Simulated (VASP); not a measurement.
# LiMg in VASP: further runs

Runs on LiMg. Level: PBEsol. Tasks: single point, relaxation of cell and atoms.

All numbers are computed with VASP 6.6.1; they aren't measurements. Logs are shortened: lines on timing, memory, paths and dates and some standing lists are left out, and cuts for length are marked.

## 1. The cell of the first run

The typed cell holds 2 atoms: a = 3.409 Å, b = 3.409 Å, c = 3.409 Å, α = 90.00°, β = 90.00°, γ = 90.00°.

## 2. Single point, PBEsol

The input, INCAR:

```
SYSTEM = LiMg
ALGO     = Normal         ! electronic algorithm
EDIFF    = 1E-6           ! SCF threshold, eV
ENCUT    = 520            ! plane-wave cutoff, eV
GGA      = PS             ! functional
ISIF     = 2              ! what is computed and relaxed
ISMEAR   = 0              ! smearing method
LASPH    = .TRUE.         ! aspherical terms in the spheres
LCHARG   = .TRUE.         ! write CHGCAR
LELF     = .TRUE.         ! ELF
LREAL    = .FALSE.        ! projectors in reciprocal space
LVHAR    = .TRUE.       
LWAVE    = .FALSE.        ! write WAVECAR
NBANDS   = 10             ! bands
NELM     = 100            ! most SCF steps
PREC     = Accurate       ! precision mode
SIGMA    = 0.1            ! smearing width, eV
```

The input, KPOINTS:

```
k-points
0
G
  7 7 7
  0 0 0
```

The input, POSCAR:

```
LiMg
1.0
    3.4087506797      0.0000000000      0.0000000000
    0.0000000000      3.4087506797      0.0000000000
    0.0000000000      0.0000000000      3.4093679504
Li Mg
1 1
Direct
    0.0000000000      0.0000000000      0.0000000000
    0.5000000000      0.5000000000      0.5000000000
```

Potentials or basis: VASP PAW PBE potentials, release 64 (Li_sv, Mg).

Started as:

```bash
> cat potpaw_PBE.64/Li_sv/POTCAR potpaw_PBE.64/Mg/POTCAR > POTCAR
> mpirun -np 1 vasp_std > vasp.out
```

OUTCAR:

```text
SYSTEM = LiMg
   EDIFF = 1E-6
   ENCUT = 520
   GGA = PS
   ISIF = 2
   ISMEAR = 0
   LASPH = .TRUE.
   LREAL = .FALSE.
   NELM = 100
   PREC = Accurate

 ion  position               nearest neighbor table
   1  0.000  0.000  0.000-   2 2.95   2 2.95   2 2.95   2 2.95   2 2.95   2 2.95   2 2.95   2 2.95

   2  0.500  0.500  0.500-   1 2.95   1 2.95   1 2.95   1 2.95   1 2.95   1 2.95   1 2.95   1 2.95

  LATTYP: Found a simple tetragonal cell.
 ALAT       =     3.4087506797
 C/A-ratio  =     1.0001810841

  Lattice vectors:

 A1 = (   3.4087506797,   0.0000000000,   0.0000000000)
 A2 = (   0.0000000000,   3.4087506797,   0.0000000000)
 A3 = (   0.0000000000,   0.0000000000,   3.4093679504)

Analysis of symmetry for initial positions (statically):
=====================================================================
 Subroutine PRICEL returns:
 Original cell was already a primitive cell.

 Routine SETGRP: Setting up the symmetry group for a
 simple tetragonal supercell.

 Subroutine GETGRP returns: Found 16 space group operations
 (whereof 16 operations were pure point group operations)
 out of a pool of 16 trial point group operations.

The static configuration has the point symmetry D_4h.

Analysis of symmetry for dynamics (positions and initial velocities):
=====================================================================
 Subroutine PRICEL returns:
 Original cell was already a primitive cell.

 Routine SETGRP: Setting up the symmetry group for a
 simple tetragonal supercell.

 Subroutine GETGRP returns: Found 16 space group operations
 (whereof 16 operations were pure point group operations)
 out of a pool of 16 trial point group operations.

The dynamic configuration has the point symmetry D_4h.

 Subroutine INISYM returns: Found 16 space group operations
 (whereof 16 operations are pure point group operations),
 and found     1 'primitive' translations

----------------------------------------------------------------------------------------

                                     Primitive cell

  volume of cell :      39.6154

  direct lattice vectors                    reciprocal lattice vectors
     3.408750680  0.000000000  0.000000000     0.293362611  0.000000000  0.000000000
     0.000000000  3.408750680  0.000000000     0.000000000  0.293362611  0.000000000
     0.000000000  0.000000000  3.409367950     0.000000000  0.000000000  0.293309497

  length of vectors
     3.408750680  3.408750680  3.409367950     0.293362611  0.293362611  0.293309497

  position of ions in fractional coordinates (direct lattice)
     0.000000000  0.000000000  0.000000000
     0.500000000  0.500000000  0.500000000

  ion indices of the primitive-cell ions
   primitive index   ion index
                 1           1
                 2           2

----------------------------------------------------------------------------------------

 KPOINTS: k-points

Automatic generation of k-mesh.
 Grid dimensions read from file:
 generate k-points for:    7    7    7

 Generating k-lattice:

  Cartesian coordinates                     Fractional coordinates (reciprocal lattice)
     0.041908944  0.000000000  0.000000000     0.142857143  0.000000000  0.000000000
     0.000000000  0.041908944  0.000000000     0.000000000  0.142857143  0.000000000
     0.000000000  0.000000000  0.041901357     0.000000000  0.000000000  0.142857143

  Length of vectors
     0.041908944  0.041908944  0.041901357

  Shift w.r.t. Gamma in fractional coordinates (k-lattice)
     0.000000000  0.000000000  0.000000000

 Subroutine IBZKPT returns following result:
 ===========================================

 Found     40 irreducible k-points:

 Following reciprocal coordinates:
            Coordinates               Weight
  0.000000  0.000000  0.000000      1.000000
  0.142857  0.000000  0.000000      4.000000
  0.285714  0.000000  0.000000      4.000000
  0.428571  0.000000  0.000000      4.000000
  0.142857  0.142857  0.000000      4.000000
  0.285714  0.142857  0.000000      8.000000
[... 16 lines left out ...]
  0.285714  0.000000  0.285714      8.000000
  0.428571  0.000000  0.285714      8.000000
 [... further k-points ...]
   k-points           NKPTS =     40   k-points in BZ     NKDIM =     40   number of bands    NBANDS=     10
   number of dos      NEDOS =    301   number of ions     NIONS =      2
   total plane-waves  NPLWV =  21952
   dimension x,y,z NGX =    28 NGY =   28 NGZ =   28
   dimension x,y,z NGXF=    56 NGYF=   56 NGZF=   56
   ions per type =               1   1
   NGX,Y,Z   is equivalent  to a cutoff of  13.66, 13.66, 13.65 a.u.
   NGXF,Y,Z  is equivalent  to a cutoff of  27.31, 27.31, 27.31 a.u.
 SYSTEM =  LiMg
   PREC   = accura    normal or accurate (medium, high low for compatibility)
   ISTART =      0    job   : 0-new  1-cont  2-samecut
   ICHARG =      2    charge: 1-file 2-atom 10-const
   ISPIN  =      1    spin polarized calculation?
   LNONCOLLINEAR =      F non collinear calculations
   LSORBIT =      F    spin-orbit coupling
   LASPH  =      T    aspherical Exc in radial PAW
   ENCUT  =  520.0 eV  38.22 Ry    6.18 a.u.   6.34  6.34  6.34*2*pi/ulx,y,z
   NELM   =    100;   NELMIN=  2; NELMDL= -5     # of ELM steps
   EDIFF  = 0.1E-05   stopping-criterion for ELM
   LREAL  =      F    real-space projection
   EDIFFG = 0.1E-04   stopping-criterion for IOM
   NSW    =      0    number of steps for IOM
   IBRION =     -1    ionic relax: 0-MD 1-quasi-New 2-CG
   NFREE  =      0    steps in history (QN), initial steepest desc. (CG)
   ISIF   =      2    stress and relaxation
   ISYM   =      2    0-nonsym 1-usesym 2-fastsym
   POTIM  = 0.5000    time-step for ionic-motion
   TEBEG  =    0.0;   TEEND  =   0.0 temperature during run
   PSTRESS=    0.0 pullay stress
   NELECT =       5.0000    total number of electrons
   NUPDOWN=      -1.0000    fix difference up-down
   EMIN   =  10.00;   EMAX   =-10.00  energy-range for DOS
   EFERMI =   0.00;   METHOD = LEGACY
   ISMEAR =     0;   SIGMA  =   0.10  broadening in eV -4-tet -1-fermi 0-gaus
   EFERMI_NEDOS =   21; number of points for ismear=-14 and -15
   IALGO  =     38    algorithm
   IMIX   =      4    mixing-type and parameters
     AMIX     =   0.40;   BMIX     =  1.00
     AMIX_MAG =   1.60;   BMIX_MAG =  1.00
  volume/ion in A,a.u.               =      19.81       133.67
  Fermi-wavevector in a.u.,A,eV,Ry     =   0.821189  1.551823  9.175118  0.674352
  Thomas-Fermi vector in A             =   1.932305
   LORBIT       =      0    0 simple, 1 ext, 2 COOP (PROOUT), +10 PAW based schemes
   GGA     = PS    functional components
   LHFCALC =     F    Hartree Fock is set to
   AEXX    =    0.0000 exact exchange contribution
   IVDW    =     0    specifies the selected vdW correction
   LEPSILON=     F    determine dielectric tensor
   LRPA    =     F    only Hartree local field effects (RPA)
 non-spin polarized calculation
 Gauss-broadening in eV      SIGMA  =   0.10
  energy-cutoff  :      520.00
  volume of cell :       39.62
 maximum number of plane-waves:      1073
 NGX is ok and might be reduce to    28
   NGX = 13   NGY = 13   NGZ = 13

 number of electron       4.9999994 magnetization

 Free energy of the ion-electron system (eV)
  ---------------------------------------------------
  ext. energy  EPLUGINS =         0.00000000
  ---------------------------------------------------
  free energy    TOTEN  =        -3.84071380 eV

  energy without entropy =       -3.83741569  energy(sigma->0) =       -3.83906475

 E-fermi :   1.8650     XC(G=0):  -8.1200

 val. band max:        1.8218977641   @ k =   0.4286   0.2857   0.2857
 cond. band min:       2.1850231750   @ k =   0.0000   0.0000   0.2857
 fundamental gap:      0.3631254109
 Fermi energy:         1.8649779200

 k-point     1 :       0.0000    0.0000    0.0000
  band No.  band energies     occupation
      1     -43.6014      2.00000
      2      -3.7505      2.00000
      3       6.9794      0.00000
      4       6.9837      0.00000
      5       6.9837      0.00000
      6       7.7735      0.00000
      7       7.7756      0.00000
      8      13.6340      0.00000
      9      17.9487      0.00000
     10      17.9530      0.00000

 k-point     2 :       0.1429    0.0000    0.0000
  band No.  band energies     occupation
      1     -43.6011      2.00000
      2      -3.5203      2.00000
      3       4.5909      0.00000
      4       7.2146      0.00000
      5       7.2190      0.00000
      6       8.0261      0.00000
      7      10.2137      0.00000
      8      13.9396      0.00000
      9      15.6070      0.00000
     10      15.6109      0.00000

 k-point     3 :       0.2857    0.0000    0.0000
  band No.  band energies     occupation
      1     -43.6003      2.00000
      2      -2.8426      2.00000
      3       2.1869      0.00001
      4       7.9128      0.00000
      5       7.9172      0.00000
      6       8.7670      0.00000
      7      12.0911      0.00000
      8      13.0885      0.00000
      9      13.0928      0.00000
     10      14.6053      0.00000

 k-point     4 :       0.4286    0.0000    0.0000
  band No.  band energies     occupation
      1     -43.5995      2.00000
      2      -1.8214      2.00000
      3       0.2907      2.00000
      4       8.9962      0.00000
      5       9.0004      0.00000
      6       9.8574      0.00000
      7      11.0651      0.00000
      8      11.0696      0.00000
      9      12.4680      0.00000
     10      12.6962      0.00000
[... 222 lines left out ...]
 k-point    22 :       0.1429    0.0000    0.2857
  band No.  band energies     occupation
      1     -43.5999      2.00000
      2      -2.6080      2.00000
      3       2.3482      0.00000
      4       5.7843      0.00000
      5       8.1553      0.00000
      6      10.2474      0.00000
      7      10.8394      0.00000
      8      13.3150      0.00000
      9      13.3823      0.00000
     10      14.8898      0.00000

 k-point    23 :       0.2857    0.0000    0.2857
  band No.  band energies     occupation
      1     -43.5990      2.00000
      2      -1.9147      2.00000
      3       2.3843      0.00000
      4       4.0410      0.00000
      5       8.2575      0.00000
      6       8.8639      0.00000
      7      11.3854      0.00000
      8      13.7235      0.00000
      9      14.4256      0.00000
     10      14.4849      0.00000

 k-point    24 :       0.4286    0.0000    0.2857
  band No.  band energies     occupation
      1     -43.5984      2.00000
      2      -0.8425      2.00000
      3       0.9924      2.00000
      4       4.5745      0.00000
      5       6.2656      0.00000
      6       9.9734      0.00000
      7      11.9790      0.00000
      8      12.2222      0.00000
      9      13.9604      0.00000
     10      15.2796      0.00000

 [... further k-points ...]
[... 5 lines left out ...]
  --------------------------------------------------------------------------------------
  -------------------------------------------------------------------------------------
  Total       -0.0182752     -0.0182752     -0.0200955      0.0000000     -0.0000000      0.0000000
  in kB       -0.7391096     -0.7391096     -0.8127271      0.0000000     -0.0000000      0.0000000
  external PRESSURE =      -0.7636488 kB  Pullay stress =       0.0000000 kB

 VOLUME and BASIS-vectors are now :
 -----------------------------------------------------------------------------
  energy-cutoff  :      520.00
  volume of cell :       39.62
      direct lattice vectors                 reciprocal lattice vectors
     3.408750680  0.000000000  0.000000000     0.293362611  0.000000000  0.000000000
     0.000000000  3.408750680  0.000000000     0.000000000  0.293362611  0.000000000
     0.000000000  0.000000000  3.409367950     0.000000000  0.000000000  0.293309497

 POSITION                                       TOTAL-FORCE (eV/Angst)
 -----------------------------------------------------------------------------------
      0.00000      0.00000      0.00000         0.000000      0.000000      0.000000
      1.70438      1.70438      1.70468         0.000000      0.000000      0.000000
 -----------------------------------------------------------------------------------
    total drift:                               -0.000000     -0.000000     -0.000000

  FREE ENERGIE OF THE ION-ELECTRON SYSTEM (eV)
  ---------------------------------------------------
  free  energy   TOTEN  =        -3.8407137982 eV

  energy  without entropy=       -3.8374156948  energy(sigma->0) =       -3.83906475
```

Wall time 20 s (1 thread of AMD EPYC 7R43 (Zen 3), shared host); peak memory 0.13 GiB.

What came out:

```yaml
Free_energy: -3.8407 eV
Band_gap_on_the_k_mesh: zero (an odd number of electrons rules out a gap without spin polarisation)
```

Levels at points of the mesh, in eV from the Fermi level:
```csv
k point,band 1,band 2,band 3,band 4,band 5,band 6
"(0.00, 0.00, 0.00)",-45.47,-5.62,5.11,5.12,5.12,5.91
```

Caveat: the cutoff is under 1.25 times the usual one of these potentials, so pressure, stress and relaxed cells hold a basis-set (Pulay) error; the PAW data sets were made with another functional, which shifts forces and pressure a little.

## 3. Relaxation of cell and atoms, PBEsol

This run uses another cell than the first one, of 20.27 Å³/atom.

The input, INCAR:

```
SYSTEM = LiMg
PREC = Accurate ; ENCUT = 600
EDIFF = 1E-6 ; ISMEAR = 0
SIGMA = 0.1 ; LREAL = .False.
LASPH = .True. ; NELM = 60
ALGO = Normal ; ISIF = 3
LWAVE = .False. ; LCHARG = .False.
GGA = PS ; IBRION = 2
NSW = 80 ; EDIFFG = -0.01
```

The input, KPOINTS:

```
Automatic mesh
0
Gamma
  7 7 7
  0 0 0
```

The input, POSCAR:

```
LiMg
1.0
    3.3781850000      0.0000000000      0.0000000000
    0.0000000000      3.3781850000      0.0000000000
    0.0000000000      0.0000000000      3.5526100000
Li Mg
1 1
Direct
    0.0000000000      0.0000000000      0.0000000000
    0.5000000000      0.5000000000      0.5000000000
```

Potentials or basis: VASP PAW PBE potentials, release 64 (Li_sv, Mg).

Started as:

```bash
> cat potpaw_PBE.64/Li_sv/POTCAR potpaw_PBE.64/Mg/POTCAR > POTCAR
> mpirun -np 1 vasp_std > vasp.out
```

OUTCAR:

```text
SYSTEM = LiMg
   PREC = Accurate
   ENCUT = 600
   EDIFF = 1E-6
   ISMEAR = 0
   LREAL = .False.
   LASPH = .True.
   NELM = 60
   ISIF = 3
   GGA = PS
   IBRION = 2
   NSW = 80
   EDIFFG = -0.01

 ion  position               nearest neighbor table
   1  0.000  0.000  0.000-   2 2.98   2 2.98   2 2.98   2 2.98   2 2.98   2 2.98   2 2.98   2 2.98

   2  0.500  0.500  0.500-   1 2.98   1 2.98   1 2.98   1 2.98   1 2.98   1 2.98   1 2.98   1 2.98

  LATTYP: Found a simple tetragonal cell.
 ALAT       =     3.3781850000
 C/A-ratio  =     1.0516327555

  Lattice vectors:

 A1 = (   3.3781850000,   0.0000000000,   0.0000000000)
 A2 = (   0.0000000000,   3.3781850000,   0.0000000000)
 A3 = (   0.0000000000,   0.0000000000,   3.5526100000)

Analysis of symmetry for initial positions (statically):
[... 397 lines left out ...]
  free energy    TOTEN  =        -3.84200617 eV

  energy without entropy =       -3.83870966  energy(sigma->0) =       -3.84035792

 E-fermi :   1.8809     XC(G=0):  -8.1327

 val. band max:        1.8393990572   @ k =   0.2857   0.2857   0.4286
 cond. band min:       2.2014267420   @ k =   0.2857   0.0000   0.0000
 fundamental gap:      0.3620276848
 Fermi energy:         1.8809249418

 k-point     1 :       0.0000    0.0000    0.0000
  band No.  band energies     occupation
      1     -43.5777      2.00000
      2      -3.7458      2.00000
      3       7.0081      0.00000
      4       7.0081      0.00000
      5       7.0248      0.00000
      6       7.8051      0.00000
[... 199 lines left out ...]
 k-point    24 :       0.4286    0.0000    0.2857
  band No.  band energies     occupation
      1     -43.5745      2.00000
      2      -0.8311      2.00000
      3       1.0062      2.00000
      4       4.6059      0.00000
      5       6.2973      0.00000
      6      10.0035      0.00000

 [... further k-points ...]
[... 5 lines left out ...]
  --------------------------------------------------------------------------------------
  -------------------------------------------------------------------------------------
  Total        0.0036404      0.0036404      0.0088576      0.0000000     -0.0000000      0.0000000
  in kB        0.1478404      0.1478404      0.3597138      0.0000000     -0.0000000      0.0000000
  external PRESSURE =       0.2184649 kB  Pullay stress =       0.0000000 kB
[... 17 lines left out ...]
  FREE ENERGIE OF THE ION-ELECTRON SYSTEM (eV)
  ---------------------------------------------------
  free  energy   TOTEN  =        -3.8420061668 eV

  energy  without entropy=       -3.8387096645  energy(sigma->0) =       -3.84035792

 reached required accuracy - stopping structural energy minimisation
```

OSZICAR:

```text
N       E                     dE             d eps       ncg     rms          rms(c)
DAV:   1     0.175167484965E+01    0.17517E+01   -0.14512E+03   480   0.676E+02
DAV:   2    -0.360608718559E+01   -0.53578E+01   -0.50641E+01   660   0.764E+01
DAV:   3    -0.387495252179E+01   -0.26887E+00   -0.26209E+00   732   0.132E+01
[... 40 lines left out ...]
DAV:   1    -0.384200493706E+01   -0.66309E-04   -0.22509E-03   582   0.643E-01    0.566E-02
DAV:   2    -0.384201571760E+01   -0.10781E-04   -0.20825E-04   648   0.139E-01    0.420E-02
DAV:   3    -0.384200887773E+01    0.68399E-05   -0.37760E-05   936   0.472E-02    0.214E-02
DAV:   4    -0.384200613531E+01    0.27424E-05   -0.28844E-06   474   0.189E-02    0.505E-03
DAV:   5    -0.384200616684E+01   -0.31537E-07   -0.14700E-06   336   0.117E-02
   7 F= -.38420062E+01 E0= -.38403579E+01  d E =-.671288E-04
```

CONTCAR:

```text
LiMg
   1.00000000000000
     3.4050443671988915   -0.0000000000000000   -0.0000000000000000
    -0.0000000000000000    3.4050443671988915   -0.0000000000000000
     0.0000000000000000    0.0000000000000000    3.4027150595613027
  Li              Mg
     1     1
Direct
     0.0000000000000000    0.0000000000000000    0.0000000000000000
     0.5000000000000000    0.5000000000000000    0.5000000000000000

  0.00000000E+00  0.00000000E+00  0.00000000E+00
  0.00000000E+00  0.00000000E+00  0.00000000E+00
```

It took 48 s on 1 thread of AMD EPYC 7R43 (Zen 3), shared host; peak memory 0.13 GiB.

Results:

| Quantity | Value |
| --- | --- |
| Free energy | -3.8420 eV |
| Relaxed volume | 19.73 Å³/atom |
| Relaxed cell | a = 3.405 Å, b = 3.405 Å, c = 3.403 Å, α = 90.00°, β = 90.00°, γ = 90.00° |
| Space group after relaxing (to 0.1 Å) | Pm-3m (No. 221) |
| Energy gained by relaxing | 5.0 meV/atom |
| Ionic steps | 7 |
| Pressure after relaxing | 0.0 GPa |
| Band gap on the k mesh | zero (an odd number of electrons rules out a gap without spin polarisation) |

Step by step:
| step | energy change (eV) | largest force (eV/Å) | pressure (GPa) | volume (Å³) |
| --- | --- | --- | --- | --- |
| 1 | 0.0000 | 0.0000 | -0.63 | 40.54 |
| 2 | -0.0039 | 0.0000 | -0.35 | 40.08 |
| 3 | -0.0085 | 0.0000 | 0.41 | 38.91 |
| 4 | -0.0097 | 0.0000 | 0.23 | 39.14 |
| 5 | -0.0100 | 0.0000 | 0.11 | 39.32 |
| 6 | -0.0100 | 0.0000 | 0.12 | 39.33 |
| 7 | -0.0100 | 0.0000 | 0.02 | 39.45 |

Final structure:
```cif
data_structure
_symmetry_space_group_name_H-M 'P 1'
_symmetry_Int_Tables_number 1
_cell_length_a 3.4050
_cell_length_b 3.4050
_cell_length_c 3.4027
_cell_angle_alpha 90.000
_cell_angle_beta 90.000
_cell_angle_gamma 90.000
_cell_volume 39.45
loop_
_atom_site_label
_atom_site_type_symbol
_atom_site_fract_x
_atom_site_fract_y
_atom_site_fract_z
_atom_site_occupancy
Li1 Li 0.00000 0.00000 0.00000 1
Mg1 Mg 0.50000 0.50000 0.50000 1
```

Levels at points of the mesh, in eV from the Fermi level:
```csv
k point,band 1,band 2,band 3,band 4,band 5
"(0.00, 0.00, 0.00)",-45.46,-5.63,5.13,5.13,5.14
```

Caveat: the cutoff is under 1.25 times the usual one of these potentials, so pressure, stress and relaxed cells hold a basis-set (Pulay) error; the PAW data sets were made with another functional, which shifts forces and pressure a little.
